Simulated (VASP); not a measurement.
# Na4B in VASP: notebook

Na4B is run at these levels: PBEsol; tasks: single point.

Everything below comes from runs of VASP 6.6.1. Logs are shortened: lines on timing, memory, paths and dates and some standing lists are left out, and cuts for length are marked.

## Step 1: The cell of the first run

The cell holds a slab with vacuum, 5 atoms: a = 3.720 Å, b = 3.720 Å, c = 28.093 Å, α = 90.00°, β = 90.00°, γ = 120.00°.

## Step 2: Single point, PBEsol

File INCAR:

```
SYSTEM = Na4B
  PREC = Accurate
  ENCUT = 520
  EDIFF = 1E-7
  ISMEAR = 0
  SIGMA = 0.1
  LREAL = .False.
  LASPH = .True.
  NELM = 60
  ALGO = Normal
  ISIF = 2
  LWAVE = .False.
  LCHARG = .False.
  LDIPOL = .True.
  IDIPOL = 3
  DIPOL = 0.5 0.5 0.524
  GGA = PS
  NBANDS = 24
```

File KPOINTS:

```
Automatic mesh
0
Gamma
  9 9 1
  0 0 0
```

File POSCAR:

```
Na4B
1.0
    3.7196409407      0.0000000000      0.0000000000
   -1.8598204703      3.2213035476      0.0000000000
    0.0000000000      0.0000000000     28.0925764669
Na B
4 1
Direct
    0.6666666667      0.3333333333      0.3025710373
    0.3333333333      0.6666666666      0.4104592840
    0.6666666667      0.3333333333      0.5183475307
    0.3333333333      0.6666666666      0.6262357775
    0.3333333333      1.1666666666      0.7628039145
```

Potentials or basis: VASP PAW PBE potentials, release 64 (Na_pv, B).

Command:

```console
$ cat potpaw_PBE.64/Na_pv/POTCAR potpaw_PBE.64/B/POTCAR > POTCAR
$ mpirun -np 1 vasp_std > vasp.out
```

OUTCAR:

```text
SYSTEM = Na4B
   PREC = Accurate
   ENCUT = 520
   EDIFF = 1E-7
   ISMEAR = 0
   LREAL = .False.
   LASPH = .True.
   NELM = 60
   ISIF = 2
   GGA = PS

 ion  position               nearest neighbor table
   1  0.667  0.333  0.303-
   2  0.333  0.667  0.410-
   3  0.667  0.333  0.518-
   4  0.333  0.667  0.626-
   5  0.333  0.167  0.763-

  LATTYP: Found a hexagonal cell.
 ALAT       =     3.7196409407
 C/A-ratio  =     7.5524968444

  Lattice vectors:

 A1 = (   3.7196409407,   0.0000000000,   0.0000000000)
 A2 = (  -1.8598204703,   3.2213035476,   0.0000000000)
 A3 = (   0.0000000000,   0.0000000000,  28.0925764669)

Analysis of symmetry for initial positions (statically):
=====================================================================
 Subroutine PRICEL returns:
 Original cell was already a primitive cell.

 Routine SETGRP: Setting up the symmetry group for a
 hexagonal supercell.

 Subroutine GETGRP returns: Found  2 space group operations
 (whereof  2 operations were pure point group operations)
 out of a pool of 24 trial point group operations.

The static configuration has the point symmetry C_1h.

Analysis of symmetry for dynamics (positions and initial velocities):
=====================================================================
 Subroutine PRICEL returns:
 Original cell was already a primitive cell.

 Routine SETGRP: Setting up the symmetry group for a
 hexagonal supercell.

 Subroutine GETGRP returns: Found  2 space group operations
 (whereof  2 operations were pure point group operations)
 out of a pool of 24 trial point group operations.

The dynamic configuration has the point symmetry C_1h.

 Subroutine INISYM returns: Found  2 space group operations
 (whereof  2 operations are pure point group operations),
 and found     1 'primitive' translations

----------------------------------------------------------------------------------------

                                     Primitive cell

  volume of cell :     336.6079

  direct lattice vectors                    reciprocal lattice vectors
     3.719640941  0.000000000  0.000000000     0.268843153  0.155216667  0.000000000
    -1.859820470  3.221303548  0.000000000     0.000000000  0.310433334  0.000000000
     0.000000000  0.000000000 28.092576467     0.000000000  0.000000000  0.035596593

  length of vectors
     3.719640941  3.719640941 28.092576467     0.310433334  0.310433334  0.035596593

  position of ions in fractional coordinates (direct lattice)
     0.666666667  0.333333333  0.302571037
     0.333333333  0.666666667  0.410459284
     0.666666667  0.333333333  0.518347531
     0.333333333  0.666666667  0.626235777
     0.333333333  0.166666667  0.762803914

  ion indices of the primitive-cell ions
   primitive index   ion index
                 1           1
                 2           2
                 3           3
                 4           4
                 5           5

----------------------------------------------------------------------------------------

 KPOINTS: Automatic mesh

Automatic generation of k-mesh.
 Grid dimensions read from file:
 generate k-points for:    9    9    1

 Generating k-lattice:

  Cartesian coordinates                     Fractional coordinates (reciprocal lattice)
     0.029871461  0.017246296  0.000000000     0.111111111  0.000000000  0.000000000
     0.000000000  0.034492593  0.000000000     0.000000000  0.111111111  0.000000000
     0.000000000  0.000000000  0.035596593     0.000000000  0.000000000  1.000000000

  Length of vectors
     0.034492593  0.034492593  0.035596593

  Shift w.r.t. Gamma in fractional coordinates (k-lattice)
     0.000000000  0.000000000  0.000000000

 Subroutine IBZKPT returns following result:
 ===========================================

 Found     25 irreducible k-points:

 Following reciprocal coordinates:
            Coordinates               Weight
  0.000000  0.000000  0.000000      1.000000
  0.111111  0.000000  0.000000      2.000000
  0.000000  0.111111  0.000000      4.000000
  0.222222  0.000000  0.000000      2.000000
  0.000000  0.222222  0.000000      4.000000
  0.333333  0.000000  0.000000      2.000000
[... 16 lines left out ...]
 -0.222222 -0.444444  0.000000      4.000000
  0.444444  0.333333  0.000000      4.000000
   k-points           NKPTS =     25   k-points in BZ     NKDIM =     25   number of bands    NBANDS=     24
   number of dos      NEDOS =    301   number of ions     NIONS =      5
   total plane-waves  NPLWV = 164640
   dimension x,y,z NGX =    28 NGY =   28 NGZ =  210
   dimension x,y,z NGXF=    56 NGYF=   56 NGZF=  420
   ions per type =               4   1
   NGX,Y,Z   is equivalent  to a cutoff of  12.51, 12.51, 12.43 a.u.
   NGXF,Y,Z  is equivalent  to a cutoff of  25.03, 25.03, 24.85 a.u.
 SYSTEM =  Na4B
   PREC   = accura    normal or accurate (medium, high low for compatibility)
   ISTART =      0    job   : 0-new  1-cont  2-samecut
   ICHARG =      2    charge: 1-file 2-atom 10-const
   ISPIN  =      1    spin polarized calculation?
   LNONCOLLINEAR =      F non collinear calculations
   LSORBIT =      F    spin-orbit coupling
   LASPH  =      T    aspherical Exc in radial PAW
   ENCUT  =  520.0 eV  38.22 Ry    6.18 a.u.   6.92  6.92 52.23*2*pi/ulx,y,z
   NELM   =     60;   NELMIN=  2; NELMDL= -5     # of ELM steps
   EDIFF  = 0.1E-06   stopping-criterion for ELM
   LREAL  =      F    real-space projection
   EDIFFG = 0.1E-05   stopping-criterion for IOM
   NSW    =      0    number of steps for IOM
   IBRION =     -1    ionic relax: 0-MD 1-quasi-New 2-CG
   NFREE  =      0    steps in history (QN), initial steepest desc. (CG)
   ISIF   =      2    stress and relaxation
   ISYM   =      2    0-nonsym 1-usesym 2-fastsym
   POTIM  = 0.5000    time-step for ionic-motion
   TEBEG  =    0.0;   TEEND  =   0.0 temperature during run
   PSTRESS=    0.0 pullay stress
   NELECT =      31.0000    total number of electrons
   NUPDOWN=      -1.0000    fix difference up-down
   EMIN   =  10.00;   EMAX   =-10.00  energy-range for DOS
   EFERMI =   0.00;   METHOD = LEGACY
   ISMEAR =     0;   SIGMA  =   0.10  broadening in eV -4-tet -1-fermi 0-gaus
   EFERMI_NEDOS =   21; number of points for ismear=-14 and -15
   IALGO  =     38    algorithm
   IMIX   =      4    mixing-type and parameters
     AMIX     =   0.40;   BMIX     =  1.00
     AMIX_MAG =   1.60;   BMIX_MAG =  1.00
  volume/ion in A,a.u.               =      67.32       454.31
  Fermi-wavevector in a.u.,A,eV,Ry     =   0.739300  1.397074  7.436459  0.546564
  Thomas-Fermi vector in A             =   1.833430
   LORBIT       =      0    0 simple, 1 ext, 2 COOP (PROOUT), +10 PAW based schemes
   GGA     = PS    functional components
   LHFCALC =     F    Hartree Fock is set to
   AEXX    =    0.0000 exact exchange contribution
   IVDW    =     0    specifies the selected vdW correction
   LEPSILON=     F    determine dielectric tensor
   LRPA    =     F    only Hartree local field effects (RPA)
 non-spin polarized calculation
 Gauss-broadening in eV      SIGMA  =   0.10
  energy-cutoff  :      520.00
  volume of cell :      336.61
 maximum number of plane-waves:      9103
   NGX = 13   NGY = 13   NGZ =105

 number of electron      30.9999982 magnetization

 dipolmoment           0.000000      0.000000      0.112307 electrons x Angstroem

 Free energy of the ion-electron system (eV)
  ---------------------------------------------------
  ext. energy  EPLUGINS =         0.00000000
  ---------------------------------------------------
  free energy    TOTEN  =        -6.64392485 eV

  energy without entropy =       -6.63184723  energy(sigma->0) =       -6.63788604

 E-fermi :  -1.7135     XC(G=0):  -4.0358

 val. band max:       -1.7970267616   @ k =   0.3333   0.1111   0.0000
 cond. band min:      -1.7034144774   @ k =   0.0000   0.2222   0.0000
 fundamental gap:      0.0936122842
 Fermi energy:        -1.7134626974

 k-point     1 :       0.0000    0.0000    0.0000
  band No.  band energies     occupation
      1     -26.6685      2.00000
      2     -26.6343      2.00000
      3     -26.6343      2.00000
      4     -26.6007      2.00000
      5     -26.5982      2.00000
      6     -26.5978      2.00000
[... 16 lines left out ...]
     23       1.6047      0.00000
     24       2.6253      0.00000

 k-point     2 :       0.1111    0.0000    0.0000
  band No.  band energies     occupation
      1     -26.6680      2.00000
      2     -26.6377      2.00000
      3     -26.6351      2.00000
      4     -26.6012      2.00000
      5     -26.6001      2.00000
      6     -26.5990      2.00000
[... 16 lines left out ...]
     23       1.7778      0.00000
     24       2.7898      0.00000

 k-point     3 :       0.0000    0.1111    0.0000
  band No.  band energies     occupation
      1     -26.6680      2.00000
      2     -26.6377      2.00000
      3     -26.6351      2.00000
      4     -26.6014      2.00000
      5     -26.6001      2.00000
      6     -26.5987      2.00000
[... 16 lines left out ...]
     23       1.7779      0.00000
     24       2.7895      0.00000
[... 514 lines left out ...]
 k-point    23 :      -0.2222   -0.4444    0.0000
  band No.  band energies     occupation
      1     -26.6640      2.00000
      2     -26.6585      2.00000
      3     -26.6480      2.00000
      4     -26.6221      2.00000
      5     -26.6113      2.00000
      6     -26.5962      2.00000
[... 16 lines left out ...]
     23       1.4951      0.00000
     24       1.7760      0.00000

 k-point    24 :       0.4444    0.3333    0.0000
  band No.  band energies     occupation
      1     -26.6640      2.00000
      2     -26.6585      2.00000
      3     -26.6480      2.00000
      4     -26.6219      2.00000
      5     -26.6115      2.00000
      6     -26.5962      2.00000
[... 16 lines left out ...]
     23       1.4990      0.00000
     24       1.7848      0.00000

 [... further k-points ...]

------------------------ aborting loop because EDIFF is reached ----------------------------------------

 vacuum level on the upper side and lower side of the slab       (xc-potential included)         0.759        -0.939

  FORCE on cell =-STRESS in cart. coord.  units (eV):
  Direction    XX          YY          ZZ          XY          YZ          ZX
  --------------------------------------------------------------------------------------
  -------------------------------------------------------------------------------------
  Total       -1.9879384     -1.9844408     -1.1287620     -0.0030290     -0.0001988     -0.0003444
  in kB       -9.4621376     -9.4454900     -5.3726521     -0.0144172     -0.0009464     -0.0016393
  external PRESSURE =      -8.0934266 kB  Pullay stress =       0.0000000 kB

 VOLUME and BASIS-vectors are now :
 -----------------------------------------------------------------------------
  energy-cutoff  :      520.00
  volume of cell :      336.61
      direct lattice vectors                 reciprocal lattice vectors
     3.719640941  0.000000000  0.000000000     0.268843153  0.155216667  0.000000000
    -1.859820470  3.221303548  0.000000000     0.000000000  0.310433334  0.000000000
     0.000000000  0.000000000 28.092576467     0.000000000  0.000000000  0.035596593

 POSITION                                       TOTAL-FORCE (eV/Angst)
 -----------------------------------------------------------------------------------
      1.85982      1.07377      8.50000        -0.000023     -0.000013      0.011145
      0.00000      2.14754     11.53086         0.000006      0.000003     -0.027173
      1.85982      1.07377     14.56172         0.000053      0.000031      0.028655
      0.00000      2.14754     17.59258         0.000011      0.000006      0.275585
      0.92991      0.53688     21.42913        -0.000047     -0.000027     -0.288211
 -----------------------------------------------------------------------------------
    total drift:                               -0.000021     -0.000012      0.000198

  FREE ENERGIE OF THE ION-ELECTRON SYSTEM (eV)
  ---------------------------------------------------
  free  energy   TOTEN  =        -6.6439248496 eV

  energy  without entropy=       -6.6318472315  energy(sigma->0) =       -6.63788604

 vacuum level on the upper side and lower side of the slab         2.813         1.082
```

Wall time 11 min (1 thread of AMD EPYC, shared host); peak memory 0.47 GiB.

What came out:

- Free energy: -6.6439 eV
- Largest force: 0.288 eV/Å
- Band gap on the k mesh: zero (an odd number of electrons rules out a gap without spin polarisation)

Forces on the atoms (eV/Å):
```
Na   0.000  0.000  0.011
Na   0.000  0.000 -0.027
Na   0.000  0.000  0.029
Na   0.000  0.000  0.276
B    0.000  0.000 -0.288
```

Caveat: the PAW data sets were made with another functional, which shifts forces and pressure a little.

## Step 3: Single point, PBEsol

File INCAR:

```
  PREC = Accurate
  ENCUT = 520
  EDIFF = 1E-6
  ISMEAR = 0
  SIGMA = 0.1
  LREAL = F
  LASPH = T
  NELM = 100
  ALGO = Normal
  ISIF = 2
  LWAVE = F
  LCHARG = T
  LDIPOL = T
  IDIPOL = 3
  DIPOL = 0.5 0.5 0.531
  GGA = PS
  LELF = T
  LVHAR = T
  LVACPOTAV = T
  NBANDS = 24
```

File KPOINTS:

```
Automatic mesh
0
Gamma
  9 9 1
```

POSCAR: that of step 2 with these lines changed.

```diff
@@ -12,2 +12,2 @@
     0.3333333333      0.6666666666      0.6262357775
-    0.3333333333      1.1666666666      0.7628039145
+    0.3333333333      1.1666666666      0.7984005071
```

Potentials or basis: VASP PAW PBE potentials, release 64 (Na_pv, B).

Command:

```console
$ cat potpaw_PBE.64/Na_pv/POTCAR potpaw_PBE.64/B/POTCAR > POTCAR
$ mpirun -np 1 vasp_std > vasp.out
```

Wall time 11 min (1 thread of AMD EPYC, shared host); peak memory 0.47 GiB.

The run converged. Its results:

```
Free energy            : -6.4499 eV
Largest force          : 0.116 eV/Å
Band gap on the k mesh : zero (an odd number of electrons rules out a gap without spin polarisation)
```

Forces on the atoms (eV/Å):
```
Na   0.000  0.000  0.011
Na   0.000  0.000 -0.025
Na   0.000  0.000  0.033
Na   0.000  0.000  0.096
B    0.000  0.000 -0.116
```

Levels at points of the mesh, in eV from the Fermi level:
```csv
k point,band 12,band 13,band 14,band 15,band 16,band 17,band 18,band 19,band 20,band 21
"(0.00, 0.00, 0.00)",-24.80,-5.91,-3.15,-2.57,-1.66,-0.53,-0.03,0.88,2.26,2.45
```

Caveat: the PAW data sets were made with another functional, which shifts forces and pressure a little.

The gap in the log of VASP goes by the Fermi energy; the results here count the filled bands.